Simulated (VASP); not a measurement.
# Gap, carriers and strain in Be2C (Fm-3m), part 4 of 7

Aim: the gap of Be2C, the masses at its band edges and their response to strain. The start is a cell from a database of measured crystal structures.

VASP 6.6.1, plane waves and PAW; the level of theory is named at each step.

So far, least gap on mesh and path (eV): step 3 (bands on a dense mesh) 1.18; step 6 (k-mesh 12×12×12, points per path segment 16) 1.18.

The database entry behind the starting cell differs from later determinations by our own check (0.1 to 0.3 % short, probably kX units), so it need not match the best structure at ambient conditions.

## (7) Strained cell, atoms relaxed, strain hydrostatic -0.5 %

Level of this step: LDA; plane waves and PAW (Be, C) (VASP).

Strain can move atoms inside the cell where symmetry leaves them free, so a relaxation comes before the gap is read.

Contents of INCAR:

```
SYSTEM = Be2C
PREC = Accurate
ENCUT = 520
EDIFF = 1E-06
NELM = 100
ISMEAR = 0
SIGMA = 0.02
LREAL = .FALSE.
ALGO = Normal
GGA = CA
NBANDS = 10
LORBIT = 11
LWAVE = .FALSE.
LCHARG = .FALSE.
KPAR = 4
IBRION = 2
NSW = 30
ISIF = 2
EDIFFG = -0.003
```

Contents of POSCAR:

```
Be2C
1.0
    0.0000000000      2.1541750000      2.1541750000
    2.1541750000      0.0000000000      2.1541750000
    2.1541750000      2.1541750000      0.0000000000
Be C
2 1
Direct
    0.2500000000      0.2500000000      0.2500000000
    0.7500000000      0.7500000000      0.7500000000
    0.0000000000      0.0000000000      0.0000000000
```

Contents of KPOINTS:

```
Automatic mesh
0
Gamma
12 12 12
0 0 0
```

PAW data sets: Be and C (LDA family, release 64).

Command:

```
> mpirun -np 4 vasp_std
```

What it wrote:

```text
[... set-up lines as in an earlier step ...]
 entering main loop
       N       E                     dE             d eps       ncg     rms          rms(c)
DAV:   1    -0.129343540218E+01   -0.12934E+01   -0.39948E+03  1440   0.728E+02
DAV:   2    -0.200541915237E+02   -0.18761E+02   -0.17700E+02  1926   0.107E+02
DAV:   3    -0.206256616379E+02   -0.57147E+00   -0.57012E+00  1824   0.158E+01
DAV:   4    -0.206275592714E+02   -0.18976E-02   -0.18973E-02  1684   0.999E-01
DAV:   5    -0.206275635528E+02   -0.42814E-05   -0.42814E-05  1730   0.467E-02    0.552E+00
DAV:   6    -0.195089175246E+02    0.11186E+01   -0.34416E+00  1532   0.957E+00    0.214E+00
DAV:   7    -0.194436062754E+02    0.65311E-01   -0.18441E-01  1832   0.292E+00    0.126E+00
DAV:   8    -0.194229873456E+02    0.20619E-01   -0.16808E-02  1500   0.970E-01    0.214E-01
DAV:   9    -0.194227428869E+02    0.24446E-03   -0.60182E-04  1678   0.151E-01    0.104E-01
DAV:  10    -0.194227408216E+02    0.20653E-05   -0.80331E-05  1836   0.631E-02    0.629E-03
DAV:  11    -0.194227400812E+02    0.74042E-06   -0.40588E-06  1606   0.120E-02
   1 F= -.19422740E+02 E0= -.19422740E+02  d E =-.194227E+02
 curvature:   0.00 expect dE= 0.000E+00 dE for cont linesearch  0.000E+00
 trial: gam= 0.00000 g(F)=  0.692E-48 g(S)=  0.000E+00 ort = 0.000E+00 (trialstep = 0.100E+01)
 search vector abs. value=  0.100E-09
 reached required accuracy - stopping structural energy minimisation
```

The job ended after 2.4 s (4 MPI ranks of Intel Xeon 6975P-C (Granite Rapids), shared host; peak memory 0.47 GiB).

Parts of OUTCAR (step 7):

```text
   ENCUT  =  520.0 eV  38.22 Ry    6.18 a.u.   5.66  5.66  5.66*2*pi/ulx,y,z

   NELECT =       8.0000    total number of electrons

 E-fermi :   7.8061

 k-point     1 :       0.0000    0.0000    0.0000
  band No.  band energies     occupation
      1      -7.3019      2.00000
      2       7.6689      2.00000
      3       7.6689      2.00000
      4       7.6689      2.00000
      5      11.7190      0.00000
      6      11.7190      0.00000
      7      11.7190      0.00000
      8      14.6997      0.00000
      9      20.8019      0.00000
    ...

  Total       -0.6465882     -0.6465882     -0.6465882      0.0000000      0.0000000      0.0000000
  in kB      -51.8161866    -51.8161866    -51.8161866      0.0000000      0.0000000      0.0000000
  external PRESSURE =     -51.8161866 kB  Pullay stress =       0.0000000 kB

 POSITION                                       TOTAL-FORCE (eV/Angst)
 -----------------------------------------------------------------------------------
      1.07709      1.07709      1.07709        -0.000000     -0.000000     -0.000000
      3.23126      3.23126      3.23126         0.000000      0.000000      0.000000
      0.00000      0.00000      0.00000         0.000000      0.000000      0.000000
 -----------------------------------------------------------------------------------
    total drift:                               -0.000000     -0.000000      0.000000

  FREE ENERGIE OF THE ION-ELECTRON SYSTEM (eV)
  ---------------------------------------------------
  free  energy   TOTEN  =       -19.4227400812 eV

  energy  without entropy=      -19.4227400812  energy(sigma->0) =      -19.42274008

[... 5 parts as in an earlier step ...]

[... 12 further parts left out ...]
```

The forces vanish from the start, and no atom moves.

This step gave:

```
bands                          : 10
free energy (TOTEN)            : -19.42 eV
Fermi energy                   : 7.806 eV
pressure                       : -5.182 GPa
gap on the k-mesh              : 1.184 eV
least direct gap on the k-mesh : 4.050 eV
```

## (8) Bands of the strained cell, strain hydrostatic -0.5 %

The gap is read at the strained, relaxed geometry.

Changes to INCAR since step 7:

```diff
@@ -10,3 +10,3 @@
 GGA = CA
-NBANDS = 10
+NBANDS = 17
 LORBIT = 11
@@ -15,5 +15,2 @@
 KPAR = 4
-IBRION = 2
-NSW = 30
 ISIF = 2
-EDIFFG = -0.003
```

POSCAR is that of step 7.

KPOINTS is that of step 7.

Contents of KPOINTS_OPT:

```
Line mode
16
Line-mode
Reciprocal
  0.00000000   0.00000000   0.00000000 GAMMA
  0.50000000   0.00000000   0.50000000 X

  0.50000000   0.00000000   0.50000000 X
  0.50000000   0.25000000   0.75000000 W

  0.50000000   0.25000000   0.75000000 W
  0.37500000   0.37500000   0.75000000 K

  0.37500000   0.37500000   0.75000000 K
  0.00000000   0.00000000   0.00000000 GAMMA

  0.00000000   0.00000000   0.00000000 GAMMA
  0.50000000   0.50000000   0.50000000 L

  0.50000000   0.50000000   0.50000000 L
  0.62500000   0.25000000   0.62500000 U

  0.62500000   0.25000000   0.62500000 U
  0.50000000   0.25000000   0.75000000 W

  0.50000000   0.25000000   0.75000000 W
  0.50000000   0.50000000   0.50000000 L

  0.50000000   0.50000000   0.50000000 L
  0.37500000   0.37500000   0.75000000 K

  0.62500000   0.25000000   0.62500000 U
  0.50000000   0.00000000   0.50000000 X
```

Command:

```
> mpirun -np 4 vasp_std
```

What it wrote:

```text
[... set-up lines as in an earlier step ...]
 entering main loop
       N       E                     dE             d eps       ncg     rms          rms(c)
DAV:   1    -0.458950194695E+00   -0.45895E+00   -0.36598E+03  2448   0.423E+02
DAV:   2    -0.201660863395E+02   -0.19707E+02   -0.18704E+02  3260   0.906E+01
DAV:   3    -0.206268034006E+02   -0.46072E+00   -0.45904E+00  2786   0.988E+00
DAV:   4    -0.206275626416E+02   -0.75924E-03   -0.75919E-03  3145   0.479E-01
DAV:   5    -0.206275635625E+02   -0.92095E-06   -0.92090E-06  2841   0.164E-02    0.552E+00
DAV:   6    -0.195083848004E+02    0.11192E+01   -0.27621E+00  2632   0.563E+00    0.210E+00
DAV:   7    -0.194438005017E+02    0.64584E-01   -0.17354E-01  3087   0.182E+00    0.129E+00
DAV:   8    -0.194232165430E+02    0.20584E-01   -0.11860E-02  2795   0.615E-01    0.281E-01
DAV:   9    -0.194227532551E+02    0.46329E-03   -0.71908E-04  2867   0.123E-01    0.123E-01
DAV:  10    -0.194227404636E+02    0.12791E-04   -0.93098E-05  2903   0.456E-02    0.503E-03
DAV:  11    -0.194227400959E+02    0.36774E-06   -0.15066E-06  2433   0.624E-03
   1 F= -.19422740E+02 E0= -.19422740E+02  d E =-.522810E-66
 Start KPOINTS_OPT (optional k-point list driver)
k-point batch [1-72\160]
       N       E                     dE             ncg
DAV:   1     0.231242153232E+04   -0.17140E+05     2448
DAV:   2     0.901988969890E+03   -0.14104E+04     3204
DAV:   3     0.869215171805E+03   -0.32774E+02     2812
DAV:   4     0.869170269281E+03   -0.44903E-01     3248
DAV:   5     0.869170211631E+03   -0.57650E-04     2928
DAV:   6     0.869170211503E+03   -0.12823E-06     2747
[...]
k-point batch [145-160\160]
       N       E                     dE             ncg
DAV:   1     0.203461888076E+05   -0.56828E+04      544
DAV:   2     0.200224961832E+05   -0.32369E+03      731
DAV:   3     0.200165872022E+05   -0.59090E+01      652
DAV:   4     0.200165803153E+05   -0.68869E-02      719
DAV:   5     0.200165803089E+05   -0.64843E-05      693
DAV:   6     0.200165803089E+05   -0.85493E-08      703
```

Wall time 5.8 s (4 MPI ranks); peak memory 0.54 GiB.

OUTCAR, selected parts (step 8):

```text
   NELECT =       8.0000    total number of electrons

 E-fermi :   7.9072

 k-point     1 :       0.0000    0.0000    0.0000
  band No.  band energies     occupation
      1      -7.3018      2.00000
      2       7.6691      2.00000
      3       7.6691      2.00000
      4       7.6691      2.00000
      5      11.7190      0.00000
      6      11.7190      0.00000
      7      11.7190      0.00000
      8      14.6999      0.00000
      9      20.8019      0.00000
    ...

  Total       -0.6476537     -0.6476537     -0.6476537      0.0000000      0.0000000     -0.0000000
  in kB      -51.9015701    -51.9015701    -51.9015701      0.0000000      0.0000000     -0.0000000
  external PRESSURE =     -51.9015701 kB  Pullay stress =       0.0000000 kB

 POSITION                                       TOTAL-FORCE (eV/Angst)
 -----------------------------------------------------------------------------------
      1.07709      1.07709      1.07709         0.000000      0.000000      0.000000
      3.23126      3.23126      3.23126        -0.000000     -0.000000     -0.000000
      0.00000      0.00000      0.00000        -0.000000      0.000000      0.000000
 -----------------------------------------------------------------------------------
    total drift:                               -0.000000     -0.000000      0.000000

  FREE ENERGIE OF THE ION-ELECTRON SYSTEM (eV)
  ---------------------------------------------------
  free  energy   TOTEN  =       -19.4227400959 eV

  energy  without entropy=      -19.4227400959  energy(sigma->0) =      -19.42274010

[... 8 parts as in an earlier step ...]

[... 9 further parts left out ...]
```

Numbers from this step:

| Item | Value |
| --- | --- |
| bands | 17 |
| Fermi energy | 7.907 eV |
| pressure | -5.190 GPa |
| least gap on mesh and path | 1.184 eV |
| least direct gap on mesh and path | 4.050 eV |

The electronic bands at the labelled points (eV, zero at the valence-band top; v1 is the highest filled band, c1 the lowest empty one):

```
          point     v3     v2     v1    c1    c2     c3     c4
              Γ   0.00   0.00   0.00  4.05  4.05   4.05   7.03
0.47 of the way  -2.95  -2.95  -2.79  4.54  4.84   8.06   8.06
              X  -6.75  -4.80  -4.80  1.18  5.90  13.24  13.24
0.47 of the way  -6.55  -5.58  -5.13  2.77  6.81  11.45  13.42
              W  -6.36  -5.91  -5.91  5.71  8.23   9.62   9.62
0.47 of the way  -6.73  -6.18  -4.88  4.52  8.58   9.47  11.13
              K  -6.93  -6.28  -4.05  3.35  8.41  11.59  11.62
0.47 of the way  -5.41  -3.89  -1.30  5.80  6.49   7.97   8.60
              Γ   0.00   0.00   0.00  4.05  4.05   4.05   7.03
0.47 of the way  -4.46  -1.10  -1.10  5.39  5.39   6.21   8.50
              L  -8.78  -1.86  -1.86  4.95  4.95   7.28   9.81
0.47 of the way  -8.33  -3.68  -2.78  4.59  6.98   8.70  10.60
              U  -6.93  -6.28  -4.05  3.35  8.41  11.59  11.62
0.47 of the way  -6.77  -6.20  -4.72  4.29  8.55   9.70  11.33
              W  -6.36  -5.91  -5.91  5.71  8.23   9.62   9.62
0.53 of the way  -8.18  -3.93  -3.27  5.12  6.53   9.55  10.67
              L  -8.78  -1.86  -1.86  4.95  4.95   7.28   9.81
0.53 of the way  -8.20  -4.09  -2.98  4.45  7.51   9.07  10.58
              K  -6.93  -6.28  -4.05  3.35  8.41  11.59  11.62
      jump to U  -6.93  -6.28  -4.05  3.35  8.41  11.59  11.62
0.47 of the way  -6.62  -5.72  -4.59  2.14  6.56  12.69  12.70
              X  -6.75  -4.80  -4.80  1.18  5.90  13.24  13.24
```

Of the projections kept (Be, C), the largest for each band there; the rest of the weight can lie on other orbitals:

```
point       v3       v2       v1       c1       c2       c3       c4
    Γ   C 0.88   C 0.88   C 0.88  Be 1.00  Be 1.00  Be 1.00   C 0.76
    X  Be 0.63  Be 0.58  Be 0.58  Be 0.51  Be 1.00   C 0.59   C 0.59
    W  Be 0.68  Be 0.61  Be 0.61   C 0.95  Be 0.68  Be 0.94  Be 0.94
    K  Be 0.68  Be 0.62  Be 0.55  Be 0.58  Be 0.87   C 0.56  Be 0.50
    Γ   C 0.88   C 0.88   C 0.88  Be 1.00  Be 1.00  Be 1.00   C 0.76
    L  Be 0.70   C 0.62   C 0.62  Be 1.00  Be 1.00  Be 0.65   C 0.73
```

The electronic bands as a text plot (rows in eV, shown from -8.0 to 6.6 only):

```
    6.3 |         ++         + +      +              ++   +    +
    5.7 |  +   +++    +      +++     ++    +      +++  +        +
    5.1 | + +++      +     ++  ++   ++ +++++     +   ++++++
    4.5 |++++          +        ++ +        +              +
    3.9 |+   +      +    ++      ++          ++ +           +
    3.2 |     +         +                      +             +
    2.6 |          +                                          +
    2.0 |      +                                               +
    1.4 |       +++                                             +
    0.8 |
    0.2 |*                       **
   -0.4 |**                   **** **
   -1.0 | **                 *  *    **
   -1.6 |  *                    *      ****             *
   -2.2 |   *               *  *    *      *           * **
   -2.8 |                  *  *            **         *   **
   -3.4 |    **          **    *     *      **       *      *
   -4.0 |     **        *    **               **    **     * **
   -4.7 |       ***    *    *                *  *              **
   -5.3 |      *  ***      * *        *          * **       *  *
   -5.9 |           ***  **                   *  ***         *
   -6.5 |       *********   *          *       ****           ***
   -7.1 |               ****                  ***  *         *
   -7.7 |                               *    *      *       *
         Γ       X    W  K        Γ      L     U  W     L   K|U X
```

The path shows an indirect gap of 1.18 eV (valence top at Γ, conduction bottom at X). The least direct gap is 4.05 eV.

## (9) Strained cell, atoms relaxed, strain hydrostatic 0.5 %

Changes to INCAR since step 8:

```diff
@@ -10,3 +10,3 @@
 GGA = CA
-NBANDS = 17
+NBANDS = 10
 LORBIT = 11
@@ -15,2 +15,5 @@
 KPAR = 4
+IBRION = 2
+NSW = 30
 ISIF = 2
+EDIFFG = -0.003
```

Contents of POSCAR:

```
Be2C
1.0
    0.0000000000      2.1758250000      2.1758250000
    2.1758250000      0.0000000000      2.1758250000
    2.1758250000      2.1758250000      0.0000000000
Be C
2 1
Direct
    0.2500000000      0.2500000000      0.2500000000
    0.7500000000      0.7500000000      0.7500000000
    0.0000000000      0.0000000000      0.0000000000
```

KPOINTS is that of step 8.

Command:

```
> mpirun -np 4 vasp_std
```

What it wrote:

```text
[... set-up lines as in an earlier step ...]
 entering main loop
       N       E                     dE             d eps       ncg     rms          rms(c)
DAV:   1    -0.535461417858E+00   -0.53546E+00   -0.39543E+03  1440   0.727E+02
DAV:   2    -0.199805681103E+02   -0.19445E+02   -0.18657E+02  2004   0.109E+02
DAV:   3    -0.205581957369E+02   -0.57763E+00   -0.57628E+00  1860   0.160E+01
DAV:   4    -0.205599050459E+02   -0.17093E-02   -0.17088E-02  1740   0.966E-01
[...]
DAV:   9    -0.193923360344E+02    0.26881E-03   -0.65360E-04  1690   0.155E-01    0.107E-01
DAV:  10    -0.193923331382E+02    0.28962E-05   -0.93606E-05  1844   0.671E-02    0.654E-03
DAV:  11    -0.193923323470E+02    0.79122E-06   -0.41512E-06  1622   0.123E-02
   1 F= -.19392332E+02 E0= -.19392332E+02  d E =-.193923E+02
[...]
reached required accuracy - stopping structural energy minimisation
```

Run time: 2.4 s. Hardware: 4 MPI ranks; peak memory 0.47 GiB; 7.8 s of CPU time.

From OUTCAR (step 9):

```text
  Total       -1.3891317     -1.3891317     -1.3891317     -0.0000000     -0.0000000      0.0000000
  in kB     -108.0319289   -108.0319289   -108.0319289     -0.0000000     -0.0000000      0.0000000
  external PRESSURE =    -108.0319289 kB  Pullay stress =       0.0000000 kB

 POSITION                                       TOTAL-FORCE (eV/Angst)
 -----------------------------------------------------------------------------------
      1.08791      1.08791      1.08791        -0.000000     -0.000000     -0.000000
      3.26374      3.26374      3.26374         0.000000      0.000000      0.000000
      0.00000      0.00000      0.00000         0.000000      0.000000      0.000000
 -----------------------------------------------------------------------------------
    total drift:                               -0.000000     -0.000000      0.000000

  FREE ENERGIE OF THE ION-ELECTRON SYSTEM (eV)
  ---------------------------------------------------
  free  energy   TOTEN  =       -19.3923323470 eV

  energy  without entropy=      -19.3923323470  energy(sigma->0) =      -19.39233235

[... 2 parts as in an earlier step ...]

[... 2 further parts left out ...]
[key lines of the parts left out:]
E-fermi :   7.4594
```

The forces vanish from the start, and no atom moves.

(Continued in part 5 of 7.)

[Lines on the potential files, build, host, timing and source positions are cut from VASP's logs without a mark.]

[Logs are printed without paths, hosts, clocks, repeated set-up lines and the standing remarks that a program may print on its own settings, such as how far it seeks lower states.]

[Hosts, paths, dates, database ids (printed as entryN), source tags and the programs' standing remarks are cut or masked in the printed files.]

[In band tables of VASP the shares of atoms and orbitals are scaled to a sum of 1 inside the atoms' spheres.]

[Gaps and slopes under strain along one axis are those of the sampled path and mesh points; where strain splits equal valleys, another of them can be the edge.]
